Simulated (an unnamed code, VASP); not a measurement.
# BiTeBr: VASP beside the unnamed code

Wanted: the spread between two codes on one cell, functional and k mesh. The structure shown is the end of the VASP relaxation below.

Program: the unnamed code. Level of theory: plane waves, with VASP 6.6.1 beside it; single point at LDA and single point at PBEsol with D4. Results are calculated unless marked as measured.

## 1. The starting structure

The structure is trigonal, space group P3m1 (No. 156). Conventional cell: a = 4.214 Å, b = 4.214 Å, c = 6.265 Å, α = 90.00°, β = 90.00°, γ = 120.00°. Bi has 3 Te at 2.99 Å and 3 Br at 3.07 Å nearest. Te has 3 Bi at 2.99 Å nearest. Nearest to Br lie 3 Bi at 3.07 Å. Farther neighbours and most contacts between anions are not listed.

## 2. VASP: relaxation, LDA

This run makes the geometry at which the two programs are then compared.

Lines of VASP's logs that name or quote its potential files are left out.

Contents of INCAR:

```
SYSTEM = BiTeBr
PREC = Accurate
ENCUT = 450
EDIFF = 1E-06
NELM = 100
ISMEAR = 0
SIGMA = 0.03
LREAL = .FALSE.
ALGO = Normal
GGA = CA
NBANDS = 20
LORBIT = 11
LWAVE = .FALSE.
LCHARG = .FALSE.
KPAR = 16
IBRION = 2
NSW = 30
ISIF = 4
EDIFFG = -0.01
```

Contents of POSCAR:

```
BiTeBr
1.0
    4.2126372899      0.0000000000      0.0000000000
   -2.1063186449      3.6482509100      0.0000000000
    0.0000000000      0.0000000000      6.2700798661
Bi Te Br
1 1 1
Direct
    0.0000000000      0.0000000000      0.0065597934
    0.3333333333      0.6666666667      0.2815543455
    0.6666666667      0.3333333333      0.7118858611
```

Contents of KPOINTS:

```
Automatic mesh
0
Gamma
6 6 4
0 0 0
```

Potentials, in the order of the species: Bi_d, Te and Br (LDA family, release 64).

Run with:

```bash
$ mpirun -np 16 vasp_std
```

Numbers of over 12 decimals in the logs are rounded to 6 here.

The program printed:

```text
[banner, memory and clock lines left out]
running   16 mpi-ranks, on    1 nodes
 distrk:  each k-point on    1 cores,   16 groups
 distr:  one band on    1 cores,    1 groups

 POSCAR found type information on POSCAR BiTeBr
 POSCAR found :  3 types and       3 ions
|                                                                             |
|           W    W    AA    RRRRR   N    N  II  N    N   GGGG   !!!           |
|           W    W   A  A   R    R  NN   N  II  NN   N  G    G  !!!           |
|           W    W  A    A  R    R  N N  N  II  N N  N  G       !!!           |
|           W WW W  AAAAAA  RRRRR   N  N N  II  N  N N  G  GGG   !            |
|           WW  WW  A    A  R   R   N   NN  II  N   NN  G    G                |
|           W    W  A    A  R    R  N    N  II  N    N   GGGG   !!!           |
|                                                                             |
|     For optimal performance we recommend to set                             |
|       NCORE = 2 up to number-of-cores-per-socket                            |
|     NCORE specifies how many cores store one orbital (NPAR=cpu/NCORE).      |
|     This setting can greatly improve the performance of VASP for DFT.       |
|     The default, NCORE=1 might be grossly inefficient on modern             |
|     multi-core architectures or massively parallel machines. Do your        |
|     Unfortunately you need to use the default for GW and RPA                |
|     calculations (for HF NCORE is supported but not extensively tested      |
|     yet).                                                                   |
|                                                                             |

 LDA part: xc-table for (Slater(with rela. corr.)+CA(PZ))
 , standard interpolation
 POSCAR, INCAR and KPOINTS ok, starting setup
 FFT: planning ... GRIDC
 FFT: planning ... GRID_SOFT
 FFT: planning ... GRID
 WAVECAR not read
 entering main loop
       N       E                     dE             d eps       ncg     rms          rms(c)
DAV:   1     0.221541867589E+03    0.22154E+03   -0.11839E+04   968   0.120E+03
DAV:   2     0.850470100480E+01   -0.21304E+03   -0.20476E+03  1096   0.314E+02
DAV:   3    -0.114628007553E+02   -0.19968E+02   -0.19644E+02  1172   0.105E+02
DAV:   4    -0.120910328415E+02   -0.62823E+00   -0.62734E+00  1100   0.214E+01
DAV:   5    -0.121147187392E+02   -0.23686E-01   -0.23684E-01  1388   0.410E+00    0.613E+00
DAV:   6    -0.118638627960E+02    0.25086E+00   -0.75216E-01  1148   0.502E+00    0.421E+00
DAV:   7    -0.118565225118E+02    0.73403E-02   -0.19029E-01  1148   0.202E+00    0.136E+00
DAV:   8    -0.118534448326E+02    0.30777E-02   -0.16634E-02  1120   0.861E-01    0.449E-01
DAV:   9    -0.118534263793E+02    0.18453E-04   -0.27417E-03  1104   0.326E-01    0.962E-02
DAV:  10    -0.118533995782E+02    0.26801E-04   -0.17716E-04  1316   0.796E-02    0.554E-02
DAV:  11    -0.118534076343E+02   -0.80560E-05   -0.48983E-05  1140   0.341E-02    0.188E-02
DAV:  12    -0.118534069097E+02    0.72459E-06   -0.38115E-06  1084   0.121E-02
   1 F= -.11853407E+02 E0= -.11853407E+02  d E =-.118534E+02
[...]
2 F= -.11854228E+02 E0= -.11854228E+02  d E =-.820741E-03
[...]
3 F= -.11854424E+02 E0= -.11854424E+02  d E =-.101691E-02
[...]
4 F= -.11854700E+02 E0= -.11854700E+02  d E =-.276684E-03
 trial-energy change:   -0.000277  1 .order   -0.000279   -0.000332   -0.000226
 step:   3.6198(harm=  3.6198)  dis= 0.00661  next Energy=   -11.854944 (dE=-0.520E-03)
 bond charge predicted
       N       E                     dE             d eps       ncg     rms          rms(c)
DAV:   1    -0.118543174492E+02    0.38368E-03   -0.25286E-01  1020   0.286E+00    0.160E-01
DAV:   2    -0.118549923930E+02   -0.67494E-03   -0.95239E-03  1080   0.785E-01    0.662E-02
DAV:   3    -0.118549649793E+02    0.27414E-04   -0.42360E-04  1352   0.162E-01    0.463E-02
DAV:   4    -0.118549404585E+02    0.24521E-04   -0.44942E-05  1104   0.643E-02    0.185E-02
DAV:   5    -0.118549378231E+02    0.26354E-05   -0.13662E-05  1316   0.331E-02    0.477E-03
DAV:   6    -0.118549378501E+02   -0.27016E-07   -0.13758E-06   660   0.926E-03
   5 F= -.11854938E+02 E0= -.11854938E+02  d E =-.514035E-03
 curvature:  -2.26 expect dE=-0.385E-04 dE for cont linesearch -0.546E-09
 trial: gam= 0.06423 g(F)=  0.182E-05 g(S)=  0.152E-04 ort =-0.294E-06 (trialstep = 0.165E+01)
 search vector abs. value=  0.184E-04
 reached required accuracy - stopping structural energy minimisation
```

Parts of OUTCAR (step 2):

```text
ion  position               nearest neighbor table
   1  0.000  0.000  0.007-   2 2.98   2 2.98   2 2.98   3 3.05   3 3.05   3 3.05
   2  0.333  0.667  0.282-   1 2.98   1 2.98   1 2.98
   3  0.667  0.333  0.712-   1 3.05   1 3.05   1 3.05

  LATTYP: Found a hexagonal cell.
 ALAT       =     4.2126372899
 C/A-ratio  =     1.4883977505

 Subroutine GETGRP returns: Found  6 space group operations
 (whereof  6 operations were pure point group operations)

The static configuration has the point symmetry C_3v.

 Found     24 irreducible k-points:

   k-points           NKPTS =     24   k-points in BZ     NKDIM =     24   number of bands    NBANDS=     20

   dimension x,y,z NGX =    30 NGY =   30 NGZ =   48
   dimension x,y,z NGXF=    60 NGYF=   60 NGZF=   96

   ENCUT  =  450.0 eV  33.07 Ry    5.75 a.u.   7.29  7.29 10.85*2*pi/ulx,y,z

   NELECT =      28.0000    total number of electrons

 k-points in reciprocal lattice and weights: Automatic mesh
   0.00000000  0.00000000  0.00000000       0.007
   0.16666667 -0.00000000  0.00000000       0.042
   0.33333333 -0.00000000  0.00000000       0.042
   0.50000000  0.00000000  0.00000000       0.021
   0.16666667  0.16666667  0.00000000       0.042
   0.33333333  0.16666667  0.00000000       0.083
   0.33333333  0.33333333  0.00000000       0.014
   0.00000000  0.00000000  0.25000000       0.014
   0.16666667 -0.00000000  0.25000000       0.042
[...]
0.33333333  0.16666667  0.50000000       0.083
   0.33333333  0.33333333  0.50000000       0.014

 average (electrostatic) potential at core
       1-106.4129       2 -90.1782       3 -66.8190

 E-fermi :   4.7618

 k-point     1 :       0.0000    0.0000    0.0000
  band No.  band energies     occupation
    ...
     10       2.2929      2.00000
     11       2.2929      2.00000
     12       3.4304      2.00000
     13       3.6219      2.00000
     14       3.6219      2.00000
     15       6.0837      0.00000
     16       6.7973      0.00000
     17       6.7973      0.00000
     18      10.8657      0.00000
     19      11.3399      0.00000
    ...

 k-point     2 :       0.1667   -0.0000    0.0000
  band No.  band energies     occupation
    ...
     10       1.7435      2.00000
     11       1.9548      2.00000
     12       3.5766      2.00000
     13       3.5949      2.00000
     14       4.0289      2.00000
     15       6.1212      0.00000
     16       6.9173      0.00000
     17       6.9779      0.00000
     18      10.0727      0.00000
     19      11.0670      0.00000
    ...

 k-point     3 :       0.3333   -0.0000    0.0000
  band No.  band energies     occupation
    ...
     10       0.8757      2.00000
     11       1.4377      2.00000
     12       2.5361      2.00000
     13       3.4726      2.00000
     14       3.9973      2.00000
     15       6.1006      0.00000
     16       7.0941      0.00000
     17       7.9770      0.00000
     18       8.9751      0.00000
     19      11.8133      0.00000
    ...

  Total        0.2891217      0.2891217      0.2514893      0.0000000     -0.0000000      0.0000000
  in kB        4.8070595      4.8070595      4.1813665      0.0000000     -0.0000000      0.0000000
  external PRESSURE =       4.5984952 kB  Pullay stress =       0.0000000 kB

  energy-cutoff  :      450.00
  volume of cell :       96.36
      direct lattice vectors                 reciprocal lattice vectors
     4.214179770  0.000000000 -0.000000000     0.237294101  0.137001813 -0.000000000
    -2.107089885  3.649586737  0.000000000    -0.000000000  0.274003626 -0.000000000
    -0.000000000  0.000000000  6.265490740     0.000000000 -0.000000000  0.159604418

 POSITION                                       TOTAL-FORCE (eV/Angst)
 -----------------------------------------------------------------------------------
     -2.10709      3.64959      0.04270         0.000000     -0.000000     -0.005003
     -0.00000      2.43306      1.78019        -0.000000      0.000000      0.002249
      2.10709      1.21653      4.44260        -0.000000      0.000000      0.002754
 -----------------------------------------------------------------------------------
    total drift:                                0.000000      0.000000     -0.000200

  FREE ENERGIE OF THE ION-ELECTRON SYSTEM (eV)
  ---------------------------------------------------
  free  energy   TOTEN  =       -11.8549378501 eV

  energy  without entropy=      -11.8549378501  energy(sigma->0) =      -11.85493785

 reached required accuracy - stopping structural energy minimisation

 total charge
# of ion       s       p       d       tot
------------------------------------------
    1        1.618   1.121   9.954  12.694
    2        1.413   1.930   0.029   3.371
    3        1.625   3.190   0.016   4.831
--------------------------------------------------
tot          4.657   6.241   9.998  20.895

[... 3 further parts left out ...]
```

CONTCAR:

```
BiTeBr
   1.00000000000000
     4.2141797695675889    0.0000000000024142   -0.0000000000000000
    -2.1070898847316855    3.6495867365771710    0.0000000000000001
    -0.0000000000000000    0.0000000000000000    6.2654907402158520
  Bi              Te              Br
     1     1     1
Direct
     0.0000000000000000    1.0000000000000000    0.0068147055620354
     0.3333333332999970    0.6666666667000030    0.2841265687583341
     0.6666666667000030    0.3333333332999970    0.7090587256796304
```

The run keeps the 6 symmetry operations of its start, so it cannot find a distortion of lower symmetry.

## 3. The unnamed code: single point, LDA

The unnamed code runs on its default PAW (the set named soft_2) files.

The same cell, functional (in two slightly different forms), mesh and smearing now go to the unnamed code, which takes its cutoff from its data sets.

Contents of input.yaml:

```yaml
crystal:
  lattice:
    - [4.21417977, 0.0, 0.0]
    - [-2.10708988, 3.64958674, 0.0]
    - [0.0, 0.0, 6.26549074]
  atoms:
    - { symbol: Bi, position: [0.0, 0.0, 0.00681471] }
    - { symbol: Te, position: [0.33333333, 0.66666667, 0.28412657] }
    - { symbol: Br, position: [0.66666667, 0.33333333, 0.70905873] }
hamiltonian:
  xc: lda
  pseudopotentials: { kind: paw }
kpoints:
  mp_grid: { grid: [6, 6, 4] }
scf:
  occupations: { method: gaussian, width: 0.03 }
  n_extra_bands: 4
output:
  forces: true
  stress: true
  eigenvalues: true
  write_density: true
  write_potential: true
  elf: true
  volumetric_format: npy
```

Run with:

```bash
$ dft run input.yaml --threads 2 --pin off --max-ram 4608MiB --backend cpu --events-out ev --progress --plain --runs-dir out
```

The program printed:

```text
scf.n_extra_bands = 4 over 19 filled bands (N_el = 38.0): the run solves 23 bands
Engine: dft, aarch64-unknown-linux-gnu
Pseudopotentials: kind: paw
Pseudopotential: Bi, paw, valence charge 15, recommended cutoff 420 eV (normal), Bi.paw
Pseudopotential: Te, paw, valence charge 16, recommended cutoff 420 eV (normal), Te.paw
Pseudopotential: Br, paw, valence charge 7, recommended cutoff 420 eV (normal), Br.paw
Functional definition: SPW92
  exchange = slater_x
  correlation = pw_c
Crystal: 3 atoms, lattice volume = 96.363 Å³
Basis set: ecut = 420 eV, 1863 PW (Γ)
Bands: 23, of which v1, the nominal top of the filled ones, is band 19 counted from 1 (18 counted from 0)
Symmetry: 6 space group operations
Space group: P3m1 (ITA 156), of the structure as read, at distance tolerance 4.6e-5 Å
k-points: 24 of 144 (time reversal used)
Non-local potential: Bi, projectors of the file, l = 0: 2, l = 1: 2, l = 2: 2, l = 3: 2
Non-local potential: Te, projectors of the file, l = 0: 2, l = 1: 2, l = 2: 2, l = 3: 2
Non-local potential: Br, projectors of the file, l = 0: 2, l = 1: 2, l = 2: 2
PAW form: soft (Blöchl's): semilocal exchange-correlation on the pseudo side does not see the compensation charge
PAW frozen core: Bi, regenerated for the run's functional, and the local potential with it (the file was generated under x = pbe(κ = 0.804, μ = 0.219515), c = pbe(β = 0.066725))
PAW frozen core: Te, regenerated for the run's functional, and the local potential with it (the file was generated under x = pbe(κ = 0.804, μ = 0.219515), c = pbe(β = 0.066725))
PAW frozen core: Br, regenerated for the run's functional, and the local potential with it (the file was generated under x = pbe(κ = 0.804, μ = 0.219515), c = pbe(β = 0.066725))
PAW one-centre angular grid: Bi, 590 points (default); XC on 64 Gauss nodes
PAW one-centre angular grid: Te, 590 points (default); XC on 64 Gauss nodes
PAW one-centre angular grid: Br, 110 points (default); XC on 64 Gauss nodes
Initial density: superposition of atomic densities (neutral atoms: chi_scale 0, normalization atom), corrected by the library's trained network
Initial wavefunctions: pseudopotential atomic-orbital guess
Functional: x = slater, c = lda
SCF iter   1: F=—  HF=-21608.270918 eV  |F-HF|=—  |Δ(HF+E_count)|=         —  Δρ=3.83e-3  dr2=8.98e-3  ethr=1.77e-3  ⟨swp⟩=7.5  Hψ=2925  notcnv=0
preconditioner: auto → Resta (q_TF=auto, 2.336 Å⁻¹)  ε∞=4.2  [insulator: Δε(μ)=0.865 eV  Ē_g=8.982 eV  σ=0.030 eV  W_gap=1.00  n_scr=22 (ndim 8)  ℏωp=16.0 eV  f_vac=0.027  D(μ)=0.00/eV (n_scr^D=0)  ε∞_Penn≈4.2]
SCF iter   2: F=—  HF=-21608.267240 eV  |F-HF|=—  |Δ(HF+E_count)|=   3.68e-3  Δρ=2.15e-3  dr2=2.37e-3  ethr=2.36e-5  ⟨swp⟩=2.1  Hψ=1102  notcnv=0
SCF iter   3: F=—  HF=-21608.266798 eV  |F-HF|=—  |Δ(HF+E_count)|=   4.41e-4  Δρ=4.06e-4  dr2=2.50e-4  ethr=6.22e-6  ⟨swp⟩=2.4  Hψ=1028  notcnv=0
SCF iter   4: F=—  HF=-21608.266750 eV  |F-HF|=—  |Δ(HF+E_count)|=   4.85e-5  Δρ=1.25e-4  dr2=2.11e-5  ethr=6.58e-7  ⟨swp⟩=2.3  Hψ=804  notcnv=0
SCF iter   5: F=—  HF=-21608.266749 eV  |F-HF|=—  |Δ(HF+E_count)|=   8.71e-7  Δρ=3.22e-5  dr2=1.40e-6  ethr=5.55e-8  ⟨swp⟩=2.0  Hψ=1008  notcnv=0
SCF iter   6: F=—  HF=-21608.266749 eV  |F-HF|=—  |Δ(HF+E_count)|=   8.05e-8  Δρ=1.44e-5  dr2=2.96e-7  ethr=3.70e-9  ⟨swp⟩=2.0  Hψ=1008  notcnv=0
SCF iter   7: F=-21608.266749 eV  HF=-21608.266749 eV  |F-HF|=4.28e-9  |Δ(HF+E_count)|=   4.76e-8  Δρ=3.39e-6  dr2=1.61e-8  ethr=2.63e-10  ⟨swp⟩=11.1  Hψ=4700  notcnv=0
SCF 1 converged in 7 iterations: F = -21608.266749 eV  dr2 = 1.61e-8
  greatest PAW one-centre occupation: 0.999 electrons in one spin orbital (limit 2), on the Te atom at site 1 (counted from 0), in its partial waves of l = 2
SCF converged after 7 iterations
Free energy (F): -21608.266749 eV
Harris-Foulkes:  -21608.266749 eV  (|F-HF|=4.28e-9)
Internal energy: -21608.266749 eV  (E = F + TS)
E sigma→0 (E₀):  -21608.266749 eV
Fermi energy:    7.728953 eV
--- Per-component energies (eV) ---
  E_band       = -414.571602
  E_kinetic    = 618.474937
  E_local      = -3401.262546  (includes V_loc(G=0)·N_el)
  E_nonlocal   = 332.381751
  E_hartree    = 1537.252741
  E_xc         = -536.482729
  E_vxc        = -355.398814  (∫ρ·V_xc dr)
  E_paw        = -17023.051280  (= ΣΔE_a)
  E_vpaw       = -683.272679  (= ΣTr[D̂ρ^β])
  E_aug_tail   = -0.000735  (compensation charges beyond the density's cutoff)
  E_ewald      = -3136.459177
  E_core_change = 0.880288  (= ΣΔE_core)
  E_smearing   = -0.000000  (= −TS)
  E_closure    = -0.000000  (closes the sum)
  Σ components = -21608.266749   (vs F -21608.266749, Δ=0.00e0)
--- Forces (eV/Å), atoms counted from 1 ---
  atom   1  Bi     0.00000000    -0.00000000     0.03037080
  atom   2  Te    -0.00000000    -0.00000000    -0.04384930
  atom   3  Br    -0.00000000     0.00000000     0.01347881
  max |Σ_I F_I| component: 3.10e-7 eV/Å
--- Stress (GPa, compression-positive) ---
        0.342054      -0.000000      -0.000000
        0.000000       0.342054      -0.000000
       -0.000000      -0.000000       0.247512
  P = ⅓ Tr σ = 0.3105 GPa (3.105 kbar)
--- Band table (eV; the first three rows and the last of 24) ---
  k-point 0: bands = [... 15 lower, 5.0262, 6.1442, 6.3596, 6.3596, 8.8296, 9.5291, 9.5291, 13.5984]
  k-point 1: bands = [... 15 lower, 5.0033, 6.4640, 6.4640, 6.7184, 8.5698, 9.3175, 9.3175, 13.1480]
  k-point 2: bands = [... 15 lower, 4.9824, 6.5763, 6.5763, 7.2880, 8.1699, 9.1076, 9.1076, 12.7793]
  k-point 23: bands = [... 15 lower, 3.0423, 5.9255, 6.3911, 6.6903, 8.9446, 9.9118, 10.3321, 14.1707]
```

It took 4 s on 2 threads of Arm Neoverse V1, shared host; peak memory 0.31 GiB.

The column dr2 measures how far the density is from self-consistency, as an energy; F and HF (Harris–Foulkes) agree once it is small.

The run ends at a pressure of 0.31 GPa, with forces up to 0.044 eV/Å.

## 4. Differences

Known differences besides the PAW data sets themselves: the two LDA forms differ slightly; the data sets hold 38 valence electrons in the unnamed code (default PAW (the set named soft_2) files) and 28 in VASP; the cutoff is 420 eV in the unnamed code and 450 eV in VASP; the unnamed code makes its cores anew for this functional, VASP keeps those of its LDA data sets. Total energies have different zeros and are not compared.

Both answers:

| quantity | unnamed code | VASP | difference |
| --- | --- | --- | --- |
| pressure (GPa) | 0.31 | 0.46 | -0.15 |
| gap on the k mesh (eV) | 0.882 | 0.876 | +0.006 |

At this near-relaxed geometry the largest component of a force difference is 46 meV/Å. The unnamed code's pressure holds a Pulay correction of 0.03 GPa; VASP's holds none.

## 5. Further runs

The difference is large enough to ask for its cause, so further runs change the set-up of one program at a time, as the table lists.

| run | r.m.s. force difference (meV/Å) |
| --- | --- |
| as above | 20 |
| cores kept as stored, as VASP does, whose cores stay as stored | 20 |
| unnamed code's all-electron LAPW method | 19 |
| unnamed code's larger PAW set (cutoff 800 eV) | 18 |
| norm-conserving potentials (cutoff 1120 eV) | 22 |

Wall times of the further runs, in the table's order: the unnamed code 3.9 s, the unnamed code 26 s, the unnamed code 11 s and the unnamed code 12 s, on 2 threads of Arm Neoverse V1, shared host.

[end of part 1 of 2]

[Lines on the potential files, build, host, timing and source positions are cut from VASP's logs without a mark.]

[Logs are printed without paths, hosts, clocks, repeated set-up lines and the standing remarks that a program may print on its own settings, such as how far it seeks lower states.]

[Hosts, paths, dates, database ids (printed as entryN), source tags and the programs' standing remarks are cut or masked in the printed files.]
